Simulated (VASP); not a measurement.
# ThTeO (P4/nmm) in VASP: notebook

One crystal, ThTeO, is run at these levels: PBE, LDA; tasks: single point.

All numbers are computed with VASP 6.6.1; they aren't measurements. Logs are shortened: lines on timing, memory, paths and dates and some standing lists are left out, and cuts for length are marked.

## (1) The structure

The structure is tetragonal, space group P4/nmm (No. 129). The conventional cell has a = 4.128 Å, b = 4.128 Å, c = 7.558 Å, α = 90.00°, β = 90.00°, γ = 90.00°. Th (site symmetry 4mm) has 4 O at 2.43 Å as nearest neighbours. Around Te (site symmetry 4mm) lie 5 Th at 3.27 to 3.51 Å and 4 O at 3.45 Å and 4 Te at 3.56 Å. O (site symmetry -4m2) is surrounded by 4 Th at 2.43 Å.

## (2) Single point, PBE

Input file INCAR:

```
SYSTEM = ThTeO
ALGO = Normal
EDIFF = 1E-7
ENCUT = 500
GGA = PE
ISIF = 2
ISMEAR = 0
LASPH = .TRUE.
LCHARG = .TRUE.
LELF = .TRUE.
LREAL = .FALSE.
LVHAR = .TRUE.
LWAVE = .FALSE.
NBANDS = 33
NELM = 100
PREC = Accurate
SIGMA = 0.02
```

Input file KPOINTS:

```
k-points
0
G
  7 7 4
  0 0 0
```

Input file POSCAR:

```
ThTeO
1.0
    4.1280000000      0.0000000000      0.0000000000
    0.0000000000      4.1280000000      0.0000000000
    0.0000000000      0.0000000000      7.5580000000
Th Te O
2 2 2
Direct
    0.0000000000      0.5000000000      0.8291900000
    0.5000000000      0.0000000000      0.1708100000
    0.0000000000      0.5000000000      0.3652000000
    0.5000000000      0.0000000000      0.6348000000
    0.5000000000      0.5000000000      0.0000000000
    0.0000000000      0.0000000000      0.0000000000
```

Potentials or basis: VASP PAW PBE potentials, release 64 (Th, Te, O).

Command:

```console
$ cat potpaw_PBE.64/Th/POTCAR potpaw_PBE.64/Te/POTCAR potpaw_PBE.64/O/POTCAR > POTCAR
$ mpirun -np 1 vasp_std > vasp.out
```

OUTCAR:

```text
SYSTEM = ThTeO
   EDIFF = 1E-7
   ENCUT = 500
   GGA = PE
   ISIF = 2
   ISMEAR = 0
   LASPH = .TRUE.
   LREAL = .FALSE.
   NELM = 100
   PREC = Accurate

 ion  position               nearest neighbor table
   1  0.000  0.500  0.829-   5 2.43   6 2.43   6 2.43   5 2.43   4 3.27   4 3.27   4 3.27   4 3.27
                             3 3.51
   2  0.500  0.000  0.171-   5 2.43   6 2.43   5 2.43   6 2.43   3 3.27   3 3.27   3 3.27   3 3.27
                             4 3.51
   3  0.000  0.500  0.365-   2 3.27   2 3.27   2 3.27   2 3.27   1 3.51   4 3.56   4 3.56   4 3.56
                             4 3.56
   4  0.500  0.000  0.635-   1 3.27   1 3.27   1 3.27   1 3.27   2 3.51   3 3.56   3 3.56   3 3.56
                             3 3.56
   5  0.500  0.500  0.000-   1 2.43   2 2.43   2 2.43   1 2.43
   6  0.000  0.000  0.000-   1 2.43   2 2.43   1 2.43   2 2.43

  LATTYP: Found a simple tetragonal cell.
 ALAT       =     4.1280000000
 C/A-ratio  =     1.8309108527

  Lattice vectors:

 A1 = (   4.1280000000,   0.0000000000,   0.0000000000)
 A2 = (   0.0000000000,   4.1280000000,   0.0000000000)
 A3 = (   0.0000000000,   0.0000000000,   7.5580000000)

Analysis of symmetry for initial positions (statically):
=====================================================================
 Subroutine PRICEL returns:
 Original cell was already a primitive cell.

 Routine SETGRP: Setting up the symmetry group for a
 simple tetragonal supercell.

 Subroutine GETGRP returns: Found 16 space group operations
 (whereof  8 operations were pure point group operations)
 out of a pool of 16 trial point group operations.

The static configuration has the point symmetry D_2d.
 The point group associated with its full space group is D_4h.

Analysis of symmetry for dynamics (positions and initial velocities):
=====================================================================
 Subroutine PRICEL returns:
 Original cell was already a primitive cell.

 Routine SETGRP: Setting up the symmetry group for a
 simple tetragonal supercell.

 Subroutine GETGRP returns: Found 16 space group operations
 (whereof  8 operations were pure point group operations)
 out of a pool of 16 trial point group operations.

The dynamic configuration has the point symmetry D_2d.
 The point group associated with its full space group is D_4h.

 Subroutine INISYM returns: Found 16 space group operations
 (whereof  8 operations are pure point group operations),
 and found     1 'primitive' translations

----------------------------------------------------------------------------------------

                                     Primitive cell

  volume of cell :     128.7912

  direct lattice vectors                    reciprocal lattice vectors
     4.128000000  0.000000000  0.000000000     0.242248062  0.000000000  0.000000000
     0.000000000  4.128000000  0.000000000     0.000000000  0.242248062  0.000000000
     0.000000000  0.000000000  7.558000000     0.000000000  0.000000000  0.132310135

  length of vectors
     4.128000000  4.128000000  7.558000000     0.242248062  0.242248062  0.132310135

  position of ions in fractional coordinates (direct lattice)
     0.000000000  0.500000000  0.829190000
     0.500000000  0.000000000  0.170810000
     0.000000000  0.500000000  0.365200000
     0.500000000  0.000000000  0.634800000
     0.500000000  0.500000000  0.000000000
     0.000000000  0.000000000  0.000000000

  ion indices of the primitive-cell ions
   primitive index   ion index
                 1           1
                 2           2
                 3           3
                 4           4
                 5           5
                 6           6

----------------------------------------------------------------------------------------

 KPOINTS: k-points

Automatic generation of k-mesh.
 Grid dimensions read from file:
 generate k-points for:    7    7    4

 Generating k-lattice:

  Cartesian coordinates                     Fractional coordinates (reciprocal lattice)
     0.034606866  0.000000000  0.000000000     0.142857143  0.000000000  0.000000000
     0.000000000  0.034606866  0.000000000     0.000000000  0.142857143  0.000000000
     0.000000000  0.000000000  0.033077534     0.000000000  0.000000000  0.250000000

  Length of vectors
     0.034606866  0.034606866  0.033077534

  Shift w.r.t. Gamma in fractional coordinates (k-lattice)
     0.000000000  0.000000000  0.000000000

 Subroutine IBZKPT returns following result:
 ===========================================

 Found     30 irreducible k-points:

 Following reciprocal coordinates:
            Coordinates               Weight
  0.000000  0.000000  0.000000      1.000000
  0.142857  0.000000  0.000000      4.000000
  0.285714  0.000000  0.000000      4.000000
  0.428571  0.000000  0.000000      4.000000
  0.142857  0.142857  0.000000      4.000000
  0.285714  0.142857  0.000000      8.000000
[... 16 lines left out ...]
  0.285714  0.000000  0.500000      4.000000
  0.428571  0.000000  0.500000      4.000000
 [... further k-points ...]
   k-points           NKPTS =     30   k-points in BZ     NKDIM =     30   number of bands    NBANDS=     33
   number of dos      NEDOS =    301   number of ions     NIONS =      6
   total plane-waves  NPLWV =  50400
   dimension x,y,z NGX =    30 NGY =   30 NGZ =   56
   dimension x,y,z NGXF=    60 NGYF=   60 NGZF=  112
   ions per type =               2   2   2
   NGX,Y,Z   is equivalent  to a cutoff of  12.08, 12.08, 12.32 a.u.
   NGXF,Y,Z  is equivalent  to a cutoff of  24.16, 24.16, 24.64 a.u.
 SYSTEM =  ThTeO
   PREC   = accura    normal or accurate (medium, high low for compatibility)
   ISTART =      0    job   : 0-new  1-cont  2-samecut
   ICHARG =      2    charge: 1-file 2-atom 10-const
   ISPIN  =      1    spin polarized calculation?
   LNONCOLLINEAR =      F non collinear calculations
   LSORBIT =      F    spin-orbit coupling
   LASPH  =      T    aspherical Exc in radial PAW
   ENCUT  =  500.0 eV  36.75 Ry    6.06 a.u.   7.53  7.53 13.78*2*pi/ulx,y,z
   NELM   =    100;   NELMIN=  2; NELMDL= -5     # of ELM steps
   EDIFF  = 0.1E-06   stopping-criterion for ELM
   LREAL  =      F    real-space projection
   EDIFFG = 0.1E-05   stopping-criterion for IOM
   NSW    =      0    number of steps for IOM
   IBRION =     -1    ionic relax: 0-MD 1-quasi-New 2-CG
   NFREE  =      0    steps in history (QN), initial steepest desc. (CG)
   ISIF   =      2    stress and relaxation
   ISYM   =      2    0-nonsym 1-usesym 2-fastsym
   POTIM  = 0.5000    time-step for ionic-motion
   TEBEG  =    0.0;   TEEND  =   0.0 temperature during run
   PSTRESS=    0.0 pullay stress
   NELECT =      48.0000    total number of electrons
   NUPDOWN=      -1.0000    fix difference up-down
   EMIN   =  10.00;   EMAX   =-10.00  energy-range for DOS
   EFERMI =   0.00;   METHOD = LEGACY
   ISMEAR =     0;   SIGMA  =   0.02  broadening in eV -4-tet -1-fermi 0-gaus
   EFERMI_NEDOS =   21; number of points for ismear=-14 and -15
   IALGO  =     38    algorithm
   IMIX   =      4    mixing-type and parameters
     AMIX     =   0.40;   BMIX     =  1.00
     AMIX_MAG =   1.60;   BMIX_MAG =  1.00
  volume/ion in A,a.u.               =      21.47       144.85
  Fermi-wavevector in a.u.,A,eV,Ry     =   1.178130  2.226343 18.884749  1.387990
  Thomas-Fermi vector in A             =   2.314464
   LORBIT       =      0    0 simple, 1 ext, 2 COOP (PROOUT), +10 PAW based schemes
   GGA     = PE    functional components
   LHFCALC =     F    Hartree Fock is set to
   AEXX    =    0.0000 exact exchange contribution
   IVDW    =     0    specifies the selected vdW correction
   LEPSILON=     F    determine dielectric tensor
   LRPA    =     F    only Hartree local field effects (RPA)
 non-spin polarized calculation
 Gauss-broadening in eV      SIGMA  =   0.02
  energy-cutoff  :      500.00
  volume of cell :      128.79
 maximum number of plane-waves:      3315
 NGX is ok and might be reduce to    30
   NGX = 15   NGY = 15   NGZ = 27

 number of electron      47.9999990 magnetization

 Free energy of the ion-electron system (eV)
  ---------------------------------------------------
  ext. energy  EPLUGINS =         0.00000000
  ---------------------------------------------------
  free energy    TOTEN  =       -46.81653308 eV

  energy without entropy =      -46.81653308  energy(sigma->0) =      -46.81653308

 E-fermi :   8.1830     XC(G=0): -10.7462

 val. band max:        8.1049562794   @ k =   0.0000   0.0000   0.0000
 cond. band min:       8.2593636690   @ k =   0.0000   0.0000   0.0000
 fundamental gap:      0.1544073896
 Fermi energy:         8.1830312394

 k-point     1 :       0.0000    0.0000    0.0000
  band No.  band energies     occupation
      1     -31.6929      2.00000
      2     -31.6143      2.00000
      3     -12.6824      2.00000
      4     -11.0354      2.00000
      5      -9.8032      2.00000
      6      -9.8032      2.00000
[... 25 lines left out ...]
     32      10.3376      0.00000
     33      10.4544      0.00000

 k-point     2 :       0.1429    0.0000    0.0000
  band No.  band energies     occupation
      1     -31.6855      2.00000
      2     -31.6147      2.00000
      3     -12.6941      2.00000
      4     -11.4182      2.00000
      5      -9.7736      2.00000
      6      -9.5676      2.00000
[... 25 lines left out ...]
     32      10.2614      0.00000
     33      10.3654      0.00000

 k-point     3 :       0.2857    0.0000    0.0000
  band No.  band energies     occupation
      1     -31.6668      2.00000
      2     -31.6177      2.00000
      3     -12.7106      2.00000
      4     -12.0069      2.00000
      5      -9.6951      2.00000
      6      -9.6889      2.00000
[... 25 lines left out ...]
     32      10.3941      0.00000
     33      10.4102      0.00000

 k-point     4 :       0.4286    0.0000    0.0000
  band No.  band energies     occupation
      1     -31.6447      2.00000
      2     -31.6272      2.00000
      3     -12.6602      2.00000
      4     -12.4423      2.00000
      5      -9.6673      2.00000
      6      -9.5945      2.00000
[... 673 lines left out ...]
     32      10.3321      0.00000
     33      10.4499      0.00000

 k-point    23 :       0.2857    0.0000    0.5000
  band No.  band energies     occupation
      1     -31.6666      2.00000
      2     -31.6179      2.00000
      3     -12.7119      2.00000
      4     -12.0101      2.00000
      5      -9.6927      2.00000
      6      -9.6403      2.00000
[... 25 lines left out ...]
     32      10.3174      0.00000
     33      10.4777      0.00000

 k-point    24 :       0.4286    0.0000    0.5000
  band No.  band energies     occupation
      1     -31.6447      2.00000
      2     -31.6273      2.00000
      3     -12.6645      2.00000
      4     -12.4470      2.00000
      5      -9.6205      2.00000
      6      -9.5936      2.00000
[... 25 lines left out ...]
     32      10.4662      0.00000
     33      10.5891      0.00000

 [... further k-points ...]
[... 5 lines left out ...]
  --------------------------------------------------------------------------------------
  -------------------------------------------------------------------------------------
  Total        1.5273469      1.5273469      1.6069908      0.0000000      0.0000000      0.0000000
  in kB       19.0003681     19.0003681     19.9911465      0.0000000      0.0000000      0.0000000
  external PRESSURE =      19.3306276 kB  Pullay stress =       0.0000000 kB

 VOLUME and BASIS-vectors are now :
 -----------------------------------------------------------------------------
  energy-cutoff  :      500.00
  volume of cell :      128.79
      direct lattice vectors                 reciprocal lattice vectors
     4.128000000  0.000000000  0.000000000     0.242248062  0.000000000  0.000000000
     0.000000000  4.128000000  0.000000000     0.000000000  0.242248062  0.000000000
     0.000000000  0.000000000  7.558000000     0.000000000  0.000000000  0.132310135

 POSITION                                       TOTAL-FORCE (eV/Angst)
 -----------------------------------------------------------------------------------
      0.00000      2.06400      6.26702         0.000000     -0.000000      0.181380
      2.06400      0.00000      1.29098         0.000000     -0.000000     -0.181380
      0.00000      2.06400      2.76018         0.000000      0.000000      0.149763
      2.06400      0.00000      4.79782         0.000000     -0.000000     -0.149763
      2.06400      2.06400      0.00000        -0.000000      0.000000     -0.000000
      0.00000      0.00000      0.00000         0.000000     -0.000000     -0.000000
 -----------------------------------------------------------------------------------
    total drift:                                0.000000      0.000000      0.000000

  FREE ENERGIE OF THE ION-ELECTRON SYSTEM (eV)
  ---------------------------------------------------
  free  energy   TOTEN  =       -46.8165330778 eV

  energy  without entropy=      -46.8165330777  energy(sigma->0) =      -46.81653308
```

Run time: 3 min. Hardware: 1 thread of Intel Xeon Platinum 8259CL at 2.50GHz (Skylake/Cascade Lake), shared host; peak memory 0.29 GiB.

Results:

```yaml
Free_energy: -46.8165 eV
Pressure: 1.9 GPa
Largest_force: 0.181 eV/Å
Band_gap_on_the_k_mesh: 0.15 eV, direct
```

Forces on the atoms (eV/Å):
```
Th   0.000  0.000  0.181
Th   0.000  0.000 -0.181
Te   0.000  0.000  0.150
Te   0.000  0.000 -0.150
O    0.000  0.000  0.000
O    0.000  0.000  0.000
```

Caveat: spin-orbit coupling is left out, which moves the levels of the heavy elements; an odd mesh through Γ misses points on the zone boundary, where band edges often lie. Expect the measured gap to be larger: semilocal functionals such as PBE lack the derivative discontinuity.

## (3) Single point, PBE

Input file run.py:

```python
from ase.calculators.vasp import Vasp
from ase.dft.bandgap import bandgap
from ase.io import read

atoms = read('ThTeO.cif', primitive_cell=True, subtrans_included=False)
calc = Vasp(
    directory='calc',
    xc='pbe',
    pp='PBE',
    setups='minimal',
    prec='Accurate',
    encut=500,
    ediff=1e-06,
    ismear=0,
    sigma=0.02,
    lreal=False,
    lasph=True,
    nelm=80,
    algo='Normal',
    isif=2,
    lwave=False,
    lcharg=True,
    lelf=True,
    lvhar=True,
    kpts=[7, 7, 4],
    gamma=True,
    nbands=33,
)
atoms.calc = calc

print('energy (eV):', atoms.get_potential_energy())
print('free energy (eV):', atoms.get_potential_energy(force_consistent=True))
print('forces (eV/A):')
print(atoms.get_forces())
print('stress (eV/A^3, Voigt):', atoms.get_stress())
print('Fermi level (eV):', calc.get_fermi_level())
gap, top, bottom = bandgap(calc)
print('band gap (eV):', gap, 'from (spin, k, band)', top, 'to', bottom)
```

Input file ThTeO.cif:

```cif
data_ThTeO
_cell_length_a 4.12800000
_cell_length_b 4.12800000
_cell_length_c 7.55800000
_cell_angle_alpha 90.00000000
_cell_angle_beta 90.00000000
_cell_angle_gamma 90.00000000
_space_group_name_H-M_alt 'P4/nmm'
_space_group_name_Hall 'P 4ab 2ab -1ab'
_space_group_IT_number 129
loop_
_space_group_symop_operation_xyz
'x,y,z'
'-y+1/2,x+1/2,z'
'-x,-y,z'
'y+1/2,-x+1/2,z'
'x+1/2,-y+1/2,-z'
'-y,-x,-z'
'-x+1/2,y+1/2,-z'
'y,x,-z'
'-x+1/2,-y+1/2,-z'
'y,-x,-z'
'x+1/2,y+1/2,-z'
'-y,x,-z'
'-x,y,z'
'y+1/2,x+1/2,z'
'x,-y,z'
'-y+1/2,-x+1/2,z'
loop_
_atom_site_label
_atom_site_type_symbol
_atom_site_symmetry_multiplicity
_atom_site_Wyckoff_symbol
_atom_site_fract_x
_atom_site_fract_y
_atom_site_fract_z
_atom_site_occupancy
Th1 Th 2 c 0.0000000000 0.5000000000 0.8291900000 1
Te1 Te 2 c 0.0000000000 0.5000000000 0.3652000000 1
O1 O 2 a 0.5000000000 0.5000000000 0.0000000000 1
```

Potentials or basis: VASP PAW PBE potentials, release 64 (Th, Te, O).

Command:

```console
$ python run.py
```

Wall time 3.2 min (1 thread of Intel Xeon Platinum 8259CL at 2.50GHz (Skylake/Cascade Lake), shared host); peak memory 0.29 GiB.

Results (log left out):

```
Free energy            : -46.8165 eV
Pressure               : 1.9 GPa
Largest force          : 0.182 eV/Å
Band gap on the k mesh : 0.15 eV, direct
```

Forces on the atoms (eV/Å):
```
Th   0.000  0.000  0.182
Th   0.000  0.000 -0.182
Te   0.000  0.000  0.150
Te   0.000  0.000 -0.150
O    0.000  0.000  0.000
O    0.000  0.000  0.000
```

Stress tensor (GPa, compression positive):
```
1.90 0.00 0.00
0.00 1.90 0.00
0.00 0.00 2.00
```

Levels at points of the mesh, in eV from the valence-band top:
```tsv
k point	band 20	band 21	band 22	band 23	band 24	band 25	band 26	band 27	band 28	band 29
(0.00, 0.00, 0.00)	-2.20	-2.20	-0.60	0.00	0.00	0.15	1.17	1.46	1.66	2.11
(0.00, 0.00, 0.50)	-1.92	-1.92	-1.64	-0.42	-0.42	0.53	0.78	1.66	1.93	2.15
```

Caveat: spin-orbit coupling is left out, which moves the levels of the heavy elements; an odd mesh through Γ misses points on the zone boundary, where band edges often lie. Expect the measured gap to be larger: semilocal functionals such as PBE lack the derivative discontinuity.

## (4) Single point, LDA

Changes to run.py since step 3:

```diff
@@ -7,9 +7,9 @@
     directory='calc',
-    xc='pbe',
-    pp='PBE',
-    setups='minimal',
+    xc='lda',
+    pp='LDA',
+    setups='recommended',
     prec='Accurate',
-    encut=500,
+    encut=520,
     ediff=1e-06,
-    ismear=0,
+    ismear=-1,
     sigma=0.02,
@@ -21,8 +21,5 @@
     lwave=False,
-    lcharg=True,
-    lelf=True,
-    lvhar=True,
+    lcharg=False,
     kpts=[7, 7, 4],
     gamma=True,
-    nbands=33,
 )
```

ThTeO.cif is that of step 3.

Potentials or basis: VASP PAW LDA potentials, release 64 (Th, Te, O).

Command:

```console
$ python run.py
```

Wall time 2.6 min (1 thread of Intel Xeon Platinum 8259CL at 2.50GHz (Skylake/Cascade Lake), shared host); peak memory 0.27 GiB.

It converged, with:

| Item | Value |
| --- | --- |
| Free energy | -51.6715 eV |
| Pressure | -4.6 GPa |
| Largest force | 0.552 eV/Å |
| Band gap on the k mesh | 0.10 eV, direct |

Forces on the atoms (eV/Å):
```
Th   0.000  0.000  0.552
Th   0.000  0.000 -0.552
Te   0.000  0.000  0.022
Te   0.000  0.000 -0.022
O    0.000  0.000  0.000
O    0.000  0.000  0.000
```

Stress tensor (GPa, compression positive):
```
-4.69  0.00  0.00
 0.00 -4.69  0.00
 0.00  0.00 -4.34
```

Levels at points of the mesh, in eV from the valence-band top:
| k point | band 21 | band 22 | band 23 | band 24 | band 25 | band 26 | band 27 | band 28 |
| --- | --- | --- | --- | --- | --- | --- | --- | --- |
| (0.00, 0.00, 0.00) | -2.20 | -0.60 | 0.00 | 0.00 | 0.10 | 1.09 | 1.39 | 1.49 |
| (0.00, 0.00, 0.50) | -1.93 | -1.65 | -0.43 | -0.43 | 0.46 | 0.71 | 1.49 | 1.85 |

Caveat: spin-orbit coupling is left out, which moves the levels of the heavy elements; an odd mesh through Γ misses points on the zone boundary, where band edges often lie.
